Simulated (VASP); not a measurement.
# A VASP study of HoSb (PBEsol + U): structure first, properties next

What structure does HoSb take at this level, and what are its properties? The steps: magnetic order: ferromagnetic, magnetic order: antiferromagnetic, q = (0, 0, 1/2), magnetic order: antiferromagnetic, q = (1/2, 1/2, 0), the orders side by side, full relaxation (PBEsol + U), second relaxation and density, ELF and potential (PBEsol + U). The start is a cell from a database of measured crystal structures.

Method: PBEsol, DFT+U (Ho f 7 eV), spin-polarised from a ferromagnetic start (one magnetic atom a cell); plane waves and PAW (Ho, Sb), in the first sound run; inputs show where later runs differ, in VASP 6.6.1.

## (1) Starting point

The structure is cubic, space group Fm-3m (No. 225). Conventional cell: a = 6.130 Å, b = 6.130 Å, c = 6.130 Å, α = 90.00°, β = 90.00°, γ = 90.00°. Nearest to Ho lie 6 Sb at 3.06 Å. Nearest to Sb lie 6 Ho at 3.06 Å. Farther neighbours are not listed.

## (2) Magnetic order: ferromagnetic

The properties of a magnet depend on its order, so a few collinear patterns are compared first on the cell as listed, beginning with all moments parallel. PBEsol restores the gradient expansion of exchange and is tuned for the cells of solids. A Hubbard U penalises fractional filling of the localised shell, which semilocal functionals favour.

The input, INCAR:

```
SYSTEM = HoSb
PREC = Accurate
ENCUT = 450
EDIFF = 1E-06
NELM = 150
ISMEAR = 0
SIGMA = 0.05
LREAL = .FALSE.
ALGO = Normal
GGA = PS
NBANDS = 23
ISPIN = 2
MAGMOM = 4 0
LDAU = .TRUE.
LDAUTYPE = 2
LDAUL = 3 -1
LDAUU = 7 0
LDAUJ = 0 0
LDAUPRINT = 1
LASPH = .TRUE.
LMAXMIX = 6
AMIX = 0.2
BMIX = 1E-04
AMIX_MAG = 0.8
BMIX_MAG = 1E-04
LORBIT = 11
LWAVE = .FALSE.
LCHARG = .FALSE.
KPAR = 4
ISIF = 2
```

The input, POSCAR:

```
HoSb
1.0
    0.0000000000      3.0650000000      3.0650000000
    3.0650000000      0.0000000000      3.0650000000
    3.0650000000      3.0650000000      0.0000000000
Ho Sb
1 1
Direct
    0.0000000000      0.0000000000      0.0000000000
    0.5000000000      0.5000000000      0.5000000000
```

The input, KPOINTS:

```
Automatic mesh
0
Gamma
6 6 6
0 0 0
```

PAW data sets: Ho and Sb (PBE family, release 64).

Launch:

```sh
> mpirun -np 4 vasp_std
```

Log:

```text
[banner, memory and clock lines left out]
running    4 mpi-ranks, on    1 nodes
 distrk:  each k-point on    1 cores,    4 groups
 distr:  one band on    1 cores,    1 groups

 POSCAR found type information on POSCAR HoSb
 POSCAR found :  2 types and       2 ions
|                                                                             |
|               ----> ADVICE to this user running VASP <----                  |
|                                                                             |
|     You enforced a specific xc type in the INCAR file but a different       |
|     [... a line on the potential file left out ...]
|     I HOPE YOU KNOW WHAT YOU ARE DOING!                                     |
|                                                                             |

 LDA part: xc-table for (Slater+PW92), standard interpolation
 POSCAR, INCAR and KPOINTS ok, starting setup
 FFT: planning ... GRIDC
 FFT: planning ... GRID_SOFT
 FFT: planning ... GRID
 WAVECAR not read
 entering main loop
       N       E                     dE             d eps       ncg     rms          rms(c)
DAV:   1     0.137527829337E+03    0.13753E+03   -0.84283E+03  2108   0.483E+03
DAV:   2     0.132231845388E+02   -0.12430E+03   -0.11551E+03  2036   0.504E+02
DAV:   3    -0.299540565095E+01   -0.16219E+02   -0.15963E+02  1905   0.912E+01
DAV:   4    -0.540733518424E+01   -0.24119E+01   -0.23819E+01  2809   0.245E+01
DAV:   5    -0.554320758702E+01   -0.13587E+00   -0.13568E+00  2239   0.808E+00    0.311E+01
DAV:   6    -0.681879840017E+01   -0.12756E+01   -0.39450E+00  1928   0.649E+01    0.259E+01
DAV:   7    -0.879717431743E+01   -0.19784E+01   -0.51273E+00  2165   0.341E+01    0.233E+01
DAV:   8    -0.975471651087E+01   -0.95754E+00   -0.20749E+00  2044   0.761E+01    0.183E+01
DAV:   9    -0.966073906788E+01    0.93977E-01   -0.99233E-01  2545   0.196E+01    0.390E+01
DAV:  10    -0.110499750082E+02   -0.13892E+01   -0.14548E-01  2486   0.853E+00    0.400E+01
DAV:  11    -0.108087475129E+02    0.24123E+00   -0.15204E-02  2730   0.207E+00    0.413E+01
DAV:  12    -0.108343439045E+02   -0.25596E-01   -0.33831E-03  2483   0.109E+00    0.417E+01
DAV:  13    -0.116799377861E+02   -0.84559E+00   -0.36832E-01  1805   0.171E+01    0.104E+01
DAV:  14    -0.119599628641E+02   -0.28003E+00   -0.66357E-01  2290   0.204E+01    0.115E+01
DAV:  15    -0.118914564626E+02    0.68506E-01   -0.78302E-01  1883   0.195E+01    0.172E+01
DAV:  16    -0.118254195526E+02    0.66037E-01   -0.61416E-02  2581   0.388E+00    0.245E+01
DAV:  17    -0.117945643352E+02    0.30855E-01   -0.17756E-02  2309   0.352E+00    0.191E+01
DAV:  18    -0.117186785551E+02    0.75886E-01   -0.20319E-02  2181   0.410E+00    0.165E+01
DAV:  19    -0.116591591070E+02    0.59519E-01   -0.15963E+00  1843   0.134E+01    0.323E+00
DAV:  20    -0.118340004417E+02   -0.17484E+00   -0.11006E-01  2765   0.270E+00    0.228E+00
DAV:  21    -0.118970879196E+02   -0.63087E-01   -0.33733E-02  2055   0.597E+00    0.599E+00
DAV:  22    -0.118980446704E+02   -0.95675E-03   -0.19716E-02  2668   0.255E+00    0.449E+00
DAV:  23    -0.119192028039E+02   -0.21158E-01   -0.31767E-02  1864   0.460E+00    0.324E+00
DAV:  24    -0.119196547499E+02   -0.45195E-03   -0.12512E-02  2657   0.235E+00    0.287E+00
DAV:  25    -0.119168520711E+02    0.28027E-02   -0.18788E-03  2269   0.939E-01    0.350E+00
DAV:  26    -0.119187617266E+02   -0.19097E-02   -0.15216E-03  1904   0.126E+00    0.437E+00
DAV:  27    -0.119199850491E+02   -0.12233E-02   -0.11067E-03  2430   0.769E-01    0.421E+00
DAV:  28    -0.119224291315E+02   -0.24441E-02   -0.20870E-02  1830   0.441E+00    0.559E+00
DAV:  29    -0.119257192262E+02   -0.32901E-02   -0.10609E-02  2818   0.198E+00    0.343E+00
DAV:  30    -0.119265655836E+02   -0.84636E-03   -0.12778E-02  1811   0.351E+00    0.395E+00
DAV:  31    -0.119268778139E+02   -0.31223E-03   -0.34101E-03  2237   0.139E+00    0.322E+00
DAV:  32    -0.119267630960E+02    0.11472E-03   -0.39502E-04  2435   0.455E-01    0.213E+00
DAV:  33    -0.119267897078E+02   -0.26612E-04   -0.13791E-04  2435   0.293E-01    0.206E+00
DAV:  34    -0.119268241072E+02   -0.34399E-04   -0.35287E-05  2118   0.189E-01    0.178E+00
DAV:  35    -0.119269200660E+02   -0.95959E-04   -0.23551E-04  1829   0.530E-01    0.169E+00
DAV:  36    -0.119269707321E+02   -0.50666E-04   -0.36075E-04  2175   0.548E-01    0.151E+00
DAV:  37    -0.119270007196E+02   -0.29987E-04   -0.30468E-04  2224   0.511E-01    0.186E+00
DAV:  38    -0.119270245604E+02   -0.23841E-04   -0.64469E-05  2519   0.519E-02    0.124E+00
DAV:  39    -0.119270120967E+02    0.12464E-04   -0.31865E-05  1892   0.191E-01    0.115E+00
DAV:  40    -0.119270142144E+02   -0.21177E-05   -0.11268E-04  2018   0.321E-01    0.581E-01
DAV:  41    -0.119270171683E+02   -0.29539E-05   -0.43306E-05  2598   0.159E-01    0.331E-01
DAV:  42    -0.119270167974E+02    0.37099E-06   -0.12811E-05  2221   0.104E-01    0.794E-02
DAV:  43    -0.119270163224E+02    0.47491E-06   -0.10281E-06  1036   0.304E-02
   1 F= -.11927016E+02 E0= -.11926478E+02  d E =-.107620E-02  mag=     4.0554
```

Wall time 28 s (4 MPI ranks of Intel Xeon 6975P-C (Granite Rapids), shared host); peak memory 0.84 GiB; 1.8 min of CPU time.

The logs omit lines about the potential files and the build; timing stands in the text.

OUTCAR, selected parts (step 2):

```text
ion  position               nearest neighbor table
   1  0.000  0.000  0.000-   2 3.06   2 3.06   2 3.06   2 3.06   2 3.06   2 3.06
   2  0.500  0.500  0.500-   1 3.06   1 3.06   1 3.06   1 3.06   1 3.06   1 3.06

  LATTYP: Found a face centered cubic cell.
 ALAT       =     6.1300000000

 Subroutine GETGRP returns: Found 48 space group operations
 (whereof 48 operations were pure point group operations)

The static configuration has the point symmetry O_h .

 Found     16 irreducible k-points:

   k-points           NKPTS =     16   k-points in BZ     NKDIM =     16   number of bands    NBANDS=     23

   dimension x,y,z NGX =    30 NGY =   30 NGZ =   30
   dimension x,y,z NGXF=    60 NGYF=   60 NGZF=   60

   ENCUT  =  450.0 eV  33.07 Ry    5.75 a.u.   7.50  7.50  7.50*2*pi/ulx,y,z

   NELECT =      26.0000    total number of electrons

 k-points in reciprocal lattice and weights: Automatic mesh
   0.00000000  0.00000000  0.00000000       0.005
   0.16666667  0.00000000  0.00000000       0.037
   0.33333333  0.00000000  0.00000000       0.037
   0.50000000  0.00000000  0.00000000       0.019
   0.16666667  0.16666667  0.00000000       0.028
   0.33333333  0.16666667  0.00000000       0.111
   0.50000000  0.16666667  0.00000000       0.111
  -0.33333333  0.16666667  0.00000000       0.111
  -0.16666667  0.16666667  0.00000000       0.056
[...]
-0.33333333  0.33333333  0.16666667       0.111
  -0.33333333  0.50000000  0.16666667       0.056

atom =   1  type =  1  l = 3

 onsite density matrix

spin component  1

  0.9945  0.0000 -0.0002  0.0000  0.0000  0.0000 -0.0000
  0.0000  0.9947  0.0000  0.0000  0.0000  0.0000  0.0000
 -0.0002  0.0000  0.9946 -0.0000 -0.0000 -0.0000 -0.0000
  0.0000  0.0000 -0.0000  0.9943  0.0000 -0.0000  0.0000
  0.0000  0.0000 -0.0000  0.0000  0.9946 -0.0000  0.0002
  0.0000  0.0000 -0.0000 -0.0000 -0.0000  0.9948  0.0000
 -0.0000  0.0000 -0.0000  0.0000  0.0002  0.0000  0.9945

spin component  2

  0.6211  0.0000  0.4777  0.0000  0.0000  0.0000 -0.0000
  0.0000  0.0011  0.0000  0.0000 -0.0000 -0.0000 -0.0000
  0.4777  0.0000  0.3745 -0.0000 -0.0000  0.0000 -0.0000
  0.0000  0.0000 -0.0000  0.9911  0.0000  0.0000  0.0000
  0.0000 -0.0000 -0.0000  0.0000  0.3745  0.0000 -0.4777
  0.0000 -0.0000  0.0000  0.0000  0.0000  0.0045 -0.0000
 -0.0000 -0.0000 -0.0000  0.0000 -0.4777 -0.0000  0.6211

 occupancies and eigenvectors

  o =  0.0011  v =  0.0000  0.0000  0.0000  0.0000  0.0000  0.0000  0.0000  0.0000  1.0000 -0.0000  0.0000  0.0000 -0.0000  0.0000      0.0000  0.0000  0.0000  0.0000  0.0000  0.0000  0.0000  0.0000  0.0000  0.0000  0.0000  0.0000  0.0000  0.0000
  o =  0.0045  v =  0.0000  0.0000  0.0000  0.0000  0.0000  0.0000  0.0000  0.0000  0.0000 -0.0000  0.0000  0.0000  1.0000  0.0000      0.0000  0.0000  0.0000  0.0000  0.0000  0.0000  0.0000  0.0000  0.0000  0.0000  0.0000  0.0000  0.0000  0.0000
  o =  0.0045  v =  0.0000  0.0000  0.0000  0.0000  0.0000  0.0000  0.0000 -0.6124  0.0000  0.7906  0.0000  0.0004  0.0000  0.0003      0.0000  0.0000  0.0000  0.0000  0.0000  0.0000  0.0000  0.0000  0.0000  0.0000  0.0000  0.0000  0.0000  0.0000
  o =  0.0045  v =  0.0000  0.0000  0.0000  0.0000  0.0000  0.0000  0.0000 -0.0003  0.0000  0.0004 -0.0000 -0.7906  0.0000 -0.6124      0.0000  0.0000  0.0000  0.0000  0.0000  0.0000  0.0000  0.0000  0.0000  0.0000  0.0000  0.0000  0.0000  0.0000
  o =  0.9911  v =  0.0000  0.0000  0.0000  0.0000  0.0000  0.0000  0.0000  0.7906  0.0000  0.6124  0.0000  0.0000  0.0000 -0.0000      0.0000  0.0000  0.0000  0.0000  0.0000  0.0000  0.0000  0.0000  0.0000  0.0000  0.0000  0.0000  0.0000  0.0000
  o =  0.9911  v =  0.0000  0.0000  0.0000  0.0000  0.0000  0.0000  0.0000 -0.0000  0.0000  0.0000  0.0001 -0.6124 -0.0000  0.7906      0.0000  0.0000  0.0000  0.0000  0.0000  0.0000  0.0000  0.0000  0.0000  0.0000  0.0000  0.0000  0.0000  0.0000
  o =  0.9911  v =  0.0000  0.0000  0.0000  0.0000  0.0000  0.0000  0.0000  0.0000 -0.0000 -0.0000  1.0000  0.0000 -0.0000 -0.0001      0.0000  0.0000  0.0000  0.0000  0.0000  0.0000  0.0000  0.0000  0.0000  0.0000  0.0000  0.0000  0.0000  0.0000
  o =  0.9943  v =  0.7906  0.0000  0.6124  0.0000  0.0000  0.0000 -0.0000  0.0000  0.0000  0.0000  0.0000  0.0000  0.0000  0.0000      0.0000  0.0000  0.0000  0.0000  0.0000  0.0000  0.0000  0.0000  0.0000  0.0000  0.0000  0.0000  0.0000  0.0000
  o =  0.9943  v =  0.0000 -0.0000  0.0000  0.0003 -0.6124 -0.0000  0.7906  0.0000  0.0000  0.0000  0.0000  0.0000  0.0000  0.0000      0.0000  0.0000  0.0000  0.0000  0.0000  0.0000  0.0000  0.0000  0.0000  0.0000  0.0000  0.0000  0.0000  0.0000
  o =  0.9943  v = -0.0000  0.0000 -0.0000  1.0000  0.0002  0.0000 -0.0002  0.0000  0.0000  0.0000  0.0000  0.0000  0.0000  0.0000      0.0000  0.0000  0.0000  0.0000  0.0000  0.0000  0.0000  0.0000  0.0000  0.0000  0.0000  0.0000  0.0000  0.0000
  o =  0.9947  v = -0.0000  1.0000  0.0000 -0.0000  0.0000 -0.0000  0.0000  0.0000  0.0000  0.0000  0.0000  0.0000  0.0000  0.0000      0.0000  0.0000  0.0000  0.0000  0.0000  0.0000  0.0000  0.0000  0.0000  0.0000  0.0000  0.0000  0.0000  0.0000
  o =  0.9948  v = -0.0000  0.0000  0.0000 -0.0000  0.0001  1.0000  0.0001  0.0000  0.0000  0.0000  0.0000  0.0000  0.0000  0.0000      0.0000  0.0000  0.0000  0.0000  0.0000  0.0000  0.0000  0.0000  0.0000  0.0000  0.0000  0.0000  0.0000  0.0000
  o =  0.9948  v =  0.6124  0.0000 -0.7906  0.0000  0.0000  0.0000 -0.0000  0.0000  0.0000  0.0000  0.0000  0.0000  0.0000  0.0000      0.0000  0.0000  0.0000  0.0000  0.0000  0.0000  0.0000  0.0000  0.0000  0.0000  0.0000  0.0000  0.0000  0.0000
  o =  0.9948  v =  0.0000  0.0000 -0.0000 -0.0000 -0.7906  0.0001 -0.6124  0.0000  0.0000  0.0000  0.0000  0.0000  0.0000  0.0000      0.0000  0.0000  0.0000  0.0000  0.0000  0.0000  0.0000  0.0000  0.0000  0.0000  0.0000  0.0000  0.0000  0.0000

 average (electrostatic) potential at core
       1 -38.7643       2 -86.4831

 E-fermi :   4.7224

 spin component 1
 k-point     1 :       0.0000    0.0000    0.0000
  band No.  band energies     occupation
    ...
      8      -4.6807      1.00000
      9      -4.6807      1.00000
     10      -3.5554      1.00000
     11      -3.5554      1.00000
     12      -3.5554      1.00000
     13       5.7345      0.00000
     14       5.7345      0.00000
     15       5.7345      0.00000
     16       5.8180      0.00000
     17       5.8180      0.00000
    ...

 k-point     2 :       0.1667    0.0000    0.0000
  band No.  band energies     occupation
    ...
     11      -3.5497      1.00000
     12      -3.5442      1.00000
     13       3.5615      1.00000
     14       4.4028      1.00000
     15       4.4028      1.00000
     16       6.2677      0.00000
     17       6.2677      0.00000
     18       6.4314      0.00000
     19       8.3833      0.00000
     20       8.3833      0.00000
    ...

 k-point     3 :       0.3333    0.0000    0.0000
  band No.  band energies     occupation
    ...
     11      -3.5380      1.00000
     12      -3.4528      1.00000
     13       1.3692      1.00000
     14       3.3707      1.00000
     15       3.3707      1.00000
     16       6.8907      0.00000
     17       7.1276      0.00000
     18       7.1276      0.00000
     19      10.0453      0.00000
     20      10.5737      0.00000
    ...

 k-point     4 :       0.5000    0.0000    0.0000
  band No.  band energies     occupation
    ...
     11      -3.5317      1.00000
     12      -3.2012      1.00000
     13       0.3232      1.00000
     14       3.0138      1.00000
     15       3.0138      1.00000
     16       7.7976      0.00000
     17       7.7976      0.00000
     18       7.9098      0.00000
     19       8.2632      0.00000
     20      11.0414      0.00000
    ...

 k-point     5 :       0.1667    0.1667    0.0000
  band No.  band energies     occupation
    ...
     11      -3.5514      1.00000
     12      -3.5361      1.00000
     13       3.1242      1.00000
     14       4.6143      0.99889
     15       4.6143      0.99889
     16       5.2803      0.00000
     17       6.9053      0.00000
     18       7.4919      0.00000
     19       7.4919      0.00000
     20       7.9135      0.00000
    ...

 k-point     6 :       0.3333    0.1667    0.0000
  band No.  band energies     occupation
    ...
     11      -3.5412      1.00000
     12      -3.4920      1.00000
     13       1.8653      1.00000
     14       3.4333      1.00000
     15       3.8784      1.00000
     16       5.7377      0.00000
     17       7.3972      0.00000
     18       7.6619      0.00000
     19       8.8403      0.00000
     20       9.6588      0.00000
    ...

  Total       -0.5009717     -0.5009717     -0.5009717      0.0000000      0.0000000     -0.0000000
  in kB      -13.9380606    -13.9380606    -13.9380606      0.0000000      0.0000000     -0.0000000
  external PRESSURE =     -13.9380606 kB  Pullay stress =       0.0000000 kB

  energy-cutoff  :      450.00
  volume of cell :       57.59
      direct lattice vectors                 reciprocal lattice vectors
     0.000000000  3.065000000  3.065000000    -0.163132137  0.163132137  0.163132137
     3.065000000  0.000000000  3.065000000     0.163132137 -0.163132137  0.163132137
     3.065000000  3.065000000  0.000000000     0.163132137  0.163132137 -0.163132137

 POSITION                                       TOTAL-FORCE (eV/Angst)
 -----------------------------------------------------------------------------------
      0.00000      0.00000      0.00000         0.000000      0.000000      0.000000
      3.06500      3.06500      3.06500        -0.000000      0.000000     -0.000000
 -----------------------------------------------------------------------------------
    total drift:                               -0.000000      0.000000      0.000000

  FREE ENERGIE OF THE ION-ELECTRON SYSTEM (eV)
  ---------------------------------------------------
  free  energy   TOTEN  =       -11.9270163224 eV

  energy  without entropy=      -11.9259401251  energy(sigma->0) =      -11.92647822

 total charge
# of ion       s       p       d       f       tot
--------------------------------------------------
    1        2.067   5.723   0.579   9.944  18.312
    2        1.116   1.451   0.015   0.000   2.582
--------------------------------------------------
tot          3.183   7.173   0.594   9.944  20.894

 magnetization (x)
# of ion       s       p       d       f       tot
--------------------------------------------------
    1        0.003  -0.029   0.034   3.972   3.980
    2       -0.003  -0.009   0.001   0.000  -0.011
--------------------------------------------------
tot         -0.000  -0.038   0.035   3.972   3.969

[... 6 further parts left out ...]
```

The k-mesh is coarse for a metal. DFT+U on an f shell has many metastable occupations, and no search among them was made. The PAW data sets were made with PBE, which is usual practice but a small mismatch for other functionals.

Numbers from this step:

* SCF cycles: 43
* electrons: 26
* bands: 23
* irreducible k-points: 16
* symmetry operations: 48
* free energy (TOTEN): -11.93 eV
* energy at zero smearing: -11.93 eV
* Fermi energy: 4.722 eV
* pressure: -1.394 GPa
* moment of the cell, from the last line of the log: 4.055 μB
* metallic: yes

Spin moment in the PAW sphere by atom:

| atom | spin moment in the PAW sphere (μB) |
| --- | --- |
| Ho1 | 3.98 |
| Sb2 | -0.01 |

The run ends ferromagnetic with a largest moment of 3.98 μB, and the mesh shows no gap.

(Part 1 of 6 ends here.)

[Lines on the potential files, build, host, timing and source positions are cut from VASP's logs without a mark.]

[Logs are printed without paths, hosts, clocks, repeated set-up lines and the standing remarks that a program may print on its own settings, such as how far it seeks lower states.]

[Hosts, paths, dates, database ids (printed as entryN), source tags and the programs' standing remarks are cut or masked in the printed files.]

[A measured line is paired with the nearest computed mode of its activity, which favours agreement.]

[In band tables of VASP the shares of atoms and orbitals are scaled to a sum of 1 inside the atoms' spheres.]
